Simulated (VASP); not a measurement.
# BaIrO3 (Pm-3m) in VASP: further runs

The runs below take BaIrO3 through single point, relaxation of cell and atoms, with PBEsol.

Program: VASP 6.6.1. These are calculated values, not measurements. Logs are shortened: lines on timing, memory, paths and dates and some standing lists are left out, and cuts for length are marked.

### Step 1. The cell of the first run

It takes space group Pm-3m (No. 221, cubic). The conventional cell has a = 4.002 Å, b = 4.002 Å, c = 4.002 Å, α = 90.00°, β = 90.00°, γ = 90.00°. Within 3.7 Å of Ba (site symmetry m-3m) lie 12 O at 2.83 Å and 8 Ir at 3.47 Å. Within 2.7 Å of Ir (site symmetry m-3m) lie 6 O at 2.00 Å. O (site symmetry 4/mmm) has 2 Ir at 2.00 Å within 2.7 Å.

### Step 2. Single point, PBEsol

INCAR

```
SYSTEM = BaIrO3
PREC     = Accurate       ! precision mode
ENCUT    = 520            ! plane-wave cutoff, eV
EDIFF    = 1E-6           ! SCF threshold, eV
ISMEAR   = 0              ! smearing method
SIGMA    = 0.1            ! smearing width, eV
LREAL    = .FALSE.        ! projectors in reciprocal space
LASPH    = .TRUE.         ! aspherical terms in the spheres
NELM     = 60             ! most SCF steps
ALGO     = Normal         ! electronic algorithm
ISIF     = 2              ! what is computed and relaxed
LWAVE    = .FALSE.        ! write WAVECAR
LCHARG   = .FALSE.        ! write CHGCAR
GGA      = PS             ! functional
NBANDS   = 26             ! bands
```

KPOINTS

```
Automatic mesh
0
G
  6 6 6
  0 0 0
```

POSCAR

```
BaIrO3
1.0
    4.0021869754      0.0000000000      0.0000000000
    0.0000000000      4.0021869754      0.0000000000
    0.0000000000      0.0000000000      4.0021869754
Ba Ir O
1 1 3
Direct
    0.5000000000      0.5000000000      0.5000000000
    0.0000000000      0.0000000000      0.0000000000
    0.5000000000      0.0000000000      0.0000000000
    0.0000000000      0.5000000000      0.0000000000
    0.0000000000      0.0000000000      0.5000000000
```

Potentials or basis: VASP PAW PBE potentials, release 64 (Ba_sv, Ir, O).

Launch:

```sh
cat potpaw_PBE.64/Ba_sv/POTCAR potpaw_PBE.64/Ir/POTCAR potpaw_PBE.64/O/POTCAR > POTCAR
mpirun -np 1 vasp_std > vasp.out
```

OUTCAR:

```text
SYSTEM = BaIrO3
   PREC = Accurate
   ENCUT = 520
   EDIFF = 1E-6
   ISMEAR = 0
   LREAL = .FALSE.
   LASPH = .TRUE.
   NELM = 60
   ISIF = 2
   GGA = PS

 ion  position               nearest neighbor table
   1  0.500  0.500  0.500-   3 2.83   4 2.83   5 2.83   3 2.83   4 2.83   3 2.83   5 2.83   3 2.83
                             4 2.83   5 2.83   4 2.83   5 2.83   2 3.47   2 3.47   2 3.47   2 3.47
   2  0.000  0.000  0.000-   3 2.00   4 2.00   5 2.00   5 2.00   4 2.00   3 2.00   1 3.47   1 3.47
                             1 3.47   1 3.47   1 3.47   1 3.47   1 3.47   1 3.47
   3  0.500  0.000  0.000-   2 2.00   2 2.00   1 2.83   1 2.83   1 2.83   1 2.83
   4  0.000  0.500  0.000-   2 2.00   2 2.00   1 2.83   1 2.83   1 2.83   1 2.83
   5  0.000  0.000  0.500-   2 2.00   2 2.00   1 2.83   1 2.83   1 2.83   1 2.83

  LATTYP: Found a simple cubic cell.
 ALAT       =     4.0021869754

  Lattice vectors:

 A1 = (   4.0021869754,   0.0000000000,   0.0000000000)
 A2 = (   0.0000000000,   4.0021869754,   0.0000000000)
 A3 = (   0.0000000000,   0.0000000000,   4.0021869754)

Analysis of symmetry for initial positions (statically):
=====================================================================
 Subroutine PRICEL returns:
 Original cell was already a primitive cell.

 Routine SETGRP: Setting up the symmetry group for a
 simple cubic supercell.

 Subroutine GETGRP returns: Found 48 space group operations
 (whereof 48 operations were pure point group operations)
 out of a pool of 48 trial point group operations.

The static configuration has the point symmetry O_h .

Analysis of symmetry for dynamics (positions and initial velocities):
=====================================================================
 Subroutine PRICEL returns:
 Original cell was already a primitive cell.

 Routine SETGRP: Setting up the symmetry group for a
 simple cubic supercell.

 Subroutine GETGRP returns: Found 48 space group operations
 (whereof 48 operations were pure point group operations)
 out of a pool of 48 trial point group operations.

The dynamic configuration has the point symmetry O_h .

 Subroutine INISYM returns: Found 48 space group operations
 (whereof 48 operations are pure point group operations),
 and found     1 'primitive' translations

----------------------------------------------------------------------------------------

                                     Primitive cell

  volume of cell :      64.1050

  direct lattice vectors                    reciprocal lattice vectors
     4.002186975  0.000000000  0.000000000     0.249863389  0.000000000  0.000000000
     0.000000000  4.002186975  0.000000000     0.000000000  0.249863389  0.000000000
     0.000000000  0.000000000  4.002186975     0.000000000  0.000000000  0.249863389

  length of vectors
     4.002186975  4.002186975  4.002186975     0.249863389  0.249863389  0.249863389

  position of ions in fractional coordinates (direct lattice)
     0.500000000  0.500000000  0.500000000
     0.000000000  0.000000000  0.000000000
     0.500000000  0.000000000  0.000000000
     0.000000000  0.500000000  0.000000000
     0.000000000  0.000000000  0.500000000

  ion indices of the primitive-cell ions
   primitive index   ion index
                 1           1
                 2           2
                 3           3
                 4           4
                 5           5

----------------------------------------------------------------------------------------

 KPOINTS: Automatic mesh

Automatic generation of k-mesh.
 Grid dimensions read from file:
 generate k-points for:    6    6    6

 Generating k-lattice:

  Cartesian coordinates                     Fractional coordinates (reciprocal lattice)
     0.041643898  0.000000000  0.000000000     0.166666667  0.000000000  0.000000000
     0.000000000  0.041643898  0.000000000     0.000000000  0.166666667  0.000000000
     0.000000000  0.000000000  0.041643898     0.000000000  0.000000000  0.166666667

  Length of vectors
     0.041643898  0.041643898  0.041643898

  Shift w.r.t. Gamma in fractional coordinates (k-lattice)
     0.000000000  0.000000000  0.000000000

 Subroutine IBZKPT returns following result:
 ===========================================

 Found     20 irreducible k-points:

 Following reciprocal coordinates:
            Coordinates               Weight
  0.000000  0.000000  0.000000      1.000000
  0.166667  0.000000  0.000000      6.000000
  0.333333  0.000000  0.000000      6.000000
  0.500000  0.000000  0.000000      3.000000
  0.166667  0.166667  0.000000     12.000000
  0.333333  0.166667  0.000000     24.000000
[... 12 lines left out ...]
  0.500000  0.500000  0.333333      6.000000
  0.500000  0.500000  0.500000      1.000000
   k-points           NKPTS =     20   k-points in BZ     NKDIM =     20   number of bands    NBANDS=     26
   number of dos      NEDOS =    301   number of ions     NIONS =      5
   total plane-waves  NPLWV =  27000
   dimension x,y,z NGX =    30 NGY =   30 NGZ =   30
   dimension x,y,z NGXF=    60 NGYF=   60 NGZF=   60
   ions per type =               1   1   3
   NGX,Y,Z   is equivalent  to a cutoff of  12.46, 12.46, 12.46 a.u.
   NGXF,Y,Z  is equivalent  to a cutoff of  24.92, 24.92, 24.92 a.u.
 SYSTEM =  BaIrO3
   PREC   = accura    normal or accurate (medium, high low for compatibility)
   ISTART =      0    job   : 0-new  1-cont  2-samecut
   ICHARG =      2    charge: 1-file 2-atom 10-const
   ISPIN  =      1    spin polarized calculation?
   LNONCOLLINEAR =      F non collinear calculations
   LSORBIT =      F    spin-orbit coupling
   LASPH  =      T    aspherical Exc in radial PAW
   ENCUT  =  520.0 eV  38.22 Ry    6.18 a.u.   7.44  7.44  7.44*2*pi/ulx,y,z
   NELM   =     60;   NELMIN=  2; NELMDL= -5     # of ELM steps
   EDIFF  = 0.1E-05   stopping-criterion for ELM
   LREAL  =      F    real-space projection
   EDIFFG = 0.1E-04   stopping-criterion for IOM
   NSW    =      0    number of steps for IOM
   IBRION =     -1    ionic relax: 0-MD 1-quasi-New 2-CG
   NFREE  =      0    steps in history (QN), initial steepest desc. (CG)
   ISIF   =      2    stress and relaxation
   ISYM   =      2    0-nonsym 1-usesym 2-fastsym
   POTIM  = 0.5000    time-step for ionic-motion
   TEBEG  =    0.0;   TEEND  =   0.0 temperature during run
   PSTRESS=    0.0 pullay stress
   NELECT =      37.0000    total number of electrons
   NUPDOWN=      -1.0000    fix difference up-down
   EMIN   =  10.00;   EMAX   =-10.00  energy-range for DOS
   EFERMI =   0.00;   METHOD = LEGACY
   ISMEAR =     0;   SIGMA  =   0.10  broadening in eV -4-tet -1-fermi 0-gaus
   EFERMI_NEDOS =   21; number of points for ismear=-14 and -15
   IALGO  =     38    algorithm
   IMIX   =      4    mixing-type and parameters
     AMIX     =   0.40;   BMIX     =  1.00
     AMIX_MAG =   1.60;   BMIX_MAG =  1.00
  volume/ion in A,a.u.               =      12.82        86.52
  Fermi-wavevector in a.u.,A,eV,Ry     =   1.363049  2.575789 25.278287  1.857902
  Thomas-Fermi vector in A             =   2.489485
   LORBIT       =      0    0 simple, 1 ext, 2 COOP (PROOUT), +10 PAW based schemes
   GGA     = PS    functional components
   LHFCALC =     F    Hartree Fock is set to
   AEXX    =    0.0000 exact exchange contribution
   IVDW    =     0    specifies the selected vdW correction
   LEPSILON=     F    determine dielectric tensor
   LRPA    =     F    only Hartree local field effects (RPA)
 non-spin polarized calculation
 Gauss-broadening in eV      SIGMA  =   0.10
  energy-cutoff  :      520.00
  volume of cell :       64.11
 maximum number of plane-waves:      1755
 NGX is ok and might be reduce to    30
   NGX = 15   NGY = 15   NGZ = 15

 number of electron      36.9999981 magnetization

 Free energy of the ion-electron system (eV)
  ---------------------------------------------------
  ext. energy  EPLUGINS =         0.00000000
  ---------------------------------------------------
  free energy    TOTEN  =       -35.26399492 eV

  energy without entropy =      -35.24111785  energy(sigma->0) =      -35.25255638

 E-fermi :   5.3902     XC(G=0): -11.8498

 val. band max:        5.3899779209   @ k =   0.5000   0.5000   0.1667
 cond. band min:       5.4451536531   @ k =   0.3333   0.3333   0.3333
 fundamental gap:      0.0551757322
 Fermi energy:         5.3902443901

 k-point     1 :       0.0000    0.0000    0.0000
  band No.  band energies     occupation
      1     -21.0952      2.00000
      2     -14.0691      2.00000
      3     -13.3225      2.00000
      4     -13.3225      2.00000
      5      -6.2917      2.00000
      6      -6.2917      2.00000
[... 18 lines left out ...]
     25      12.2404      0.00000
     26      12.2404      0.00000

 k-point     2 :       0.1667    0.0000    0.0000
  band No.  band energies     occupation
      1     -21.0626      2.00000
      2     -14.0756      2.00000
      3     -13.3138      2.00000
      4     -13.2612      2.00000
      5      -6.2524      2.00000
      6      -6.2524      2.00000
[... 18 lines left out ...]
     25      12.1125      0.00000
     26      12.5085      0.00000

 k-point     3 :       0.3333    0.0000    0.0000
  band No.  band energies     occupation
      1     -20.9954      2.00000
      2     -14.1792      2.00000
      3     -13.2968      2.00000
      4     -13.0097      2.00000
      5      -6.1708      2.00000
      6      -6.1708      2.00000
[... 18 lines left out ...]
     25      12.5036      0.00000
     26      12.9595      0.00000

 k-point     4 :       0.5000    0.0000    0.0000
  band No.  band energies     occupation
      1     -20.9609      2.00000
      2     -14.2555      2.00000
      3     -13.2886      2.00000
      4     -12.8370      2.00000
      5      -6.1286      2.00000
      6      -6.1286      2.00000
[... 18 lines left out ...]
     25      13.1298      0.00000
     26      13.1298      0.00000

 k-point     5 :       0.1667    0.1667    0.0000
  band No.  band energies     occupation
      1     -21.0325      2.00000
      2     -14.0386      2.00000
      3     -13.2670      2.00000
      4     -13.2636      2.00000
      5      -6.3131      2.00000
      6      -6.2077      2.00000
[... 18 lines left out ...]
     25      12.3089      0.00000
     26      12.5484      0.00000

 k-point     6 :       0.3333    0.1667    0.0000
  band No.  band energies     occupation
      1     -20.9709      2.00000
      2     -14.0664      2.00000
      3     -13.2536      2.00000
      4     -13.0526      2.00000
      5      -6.2673      2.00000
      6      -6.1147      2.00000
[... 311 lines left out ...]
 k-point    17 :       0.3333    0.3333    0.3333
  band No.  band energies     occupation
      1     -20.8601      2.00000
      2     -13.4195      2.00000
      3     -13.0431      2.00000
      4     -13.0431      2.00000
      5      -6.7553      2.00000
      6      -6.7553      2.00000
[... 18 lines left out ...]
     25      12.8335      0.00000
     26      12.8335      0.00000

 k-point    18 :       0.5000    0.3333    0.3333
  band No.  band energies     occupation
      1     -20.8395      2.00000
      2     -13.3039      2.00000
      3     -13.0106      2.00000
      4     -12.9617      2.00000
      5      -6.8878      2.00000
      6      -6.7685      2.00000
[... 18 lines left out ...]
     25      12.7435      0.00000
     26      13.6714      0.00000

 k-point    19 :       0.5000    0.5000    0.3333
  band No.  band energies     occupation
      1     -20.8205      2.00000
      2     -13.1219      2.00000
      3     -12.9473      2.00000
      4     -12.9473      2.00000
      5      -6.9253      2.00000
      6      -6.9253      2.00000
[... 18 lines left out ...]
     25      13.1192      0.00000
     26      14.1267      0.00000

 k-point    20 :       0.5000    0.5000    0.5000
  band No.  band energies     occupation
      1     -20.8028      2.00000
      2     -12.9052      2.00000
      3     -12.9052      2.00000
      4     -12.9052      2.00000
      5      -7.1056      2.00000
      6      -7.1056      2.00000
[... 18 lines left out ...]
     25      13.9746      0.00000
     26      13.9746      0.00000

------------------------ aborting loop because EDIFF is reached ----------------------------------------

  FORCE on cell =-STRESS in cart. coord.  units (eV):
  Direction    XX          YY          ZZ          XY          YZ          ZX
  --------------------------------------------------------------------------------------
  -------------------------------------------------------------------------------------
  Total        1.1392247      1.1392247      1.1392247      0.0000000     -0.0000000      0.0000000
  in kB       28.4726479     28.4726479     28.4726479      0.0000000     -0.0000000      0.0000000
  external PRESSURE =      28.4726479 kB  Pullay stress =       0.0000000 kB

 VOLUME and BASIS-vectors are now :
 -----------------------------------------------------------------------------
  energy-cutoff  :      520.00
  volume of cell :       64.11
      direct lattice vectors                 reciprocal lattice vectors
     4.002186975  0.000000000  0.000000000     0.249863389  0.000000000  0.000000000
     0.000000000  4.002186975  0.000000000     0.000000000  0.249863389  0.000000000
     0.000000000  0.000000000  4.002186975     0.000000000  0.000000000  0.249863389

 POSITION                                       TOTAL-FORCE (eV/Angst)
 -----------------------------------------------------------------------------------
      2.00109      2.00109      2.00109         0.000000      0.000000      0.000000
      0.00000      0.00000      0.00000         0.000000      0.000000      0.000000
      2.00109      0.00000      0.00000         0.000000      0.000000      0.000000
      0.00000      2.00109      0.00000         0.000000      0.000000      0.000000
      0.00000      0.00000      2.00109         0.000000      0.000000      0.000000
 -----------------------------------------------------------------------------------
    total drift:                                0.000000     -0.000000      0.000000

  FREE ENERGIE OF THE ION-ELECTRON SYSTEM (eV)
  ---------------------------------------------------
  free  energy   TOTEN  =       -35.2639949188 eV

  energy  without entropy=      -35.2411178466  energy(sigma->0) =      -35.25255638
```

It took 28 s on 1 thread of Intel Xeon Platinum 8259CL at 2.50GHz (Skylake/Cascade Lake), shared host; peak memory 0.19 GiB.

Results:

* Free energy: -35.2640 eV
* Pressure: 2.8 GPa

Caveat: the PAW data sets were made with another functional, which shifts forces and pressure a little; spin-orbit coupling is left out, which moves the levels of the heavy elements; an odd number of electrons without spin polarisation forces a metal; a magnetic or distorted state may lie lower.

[end of part 1 of 2]
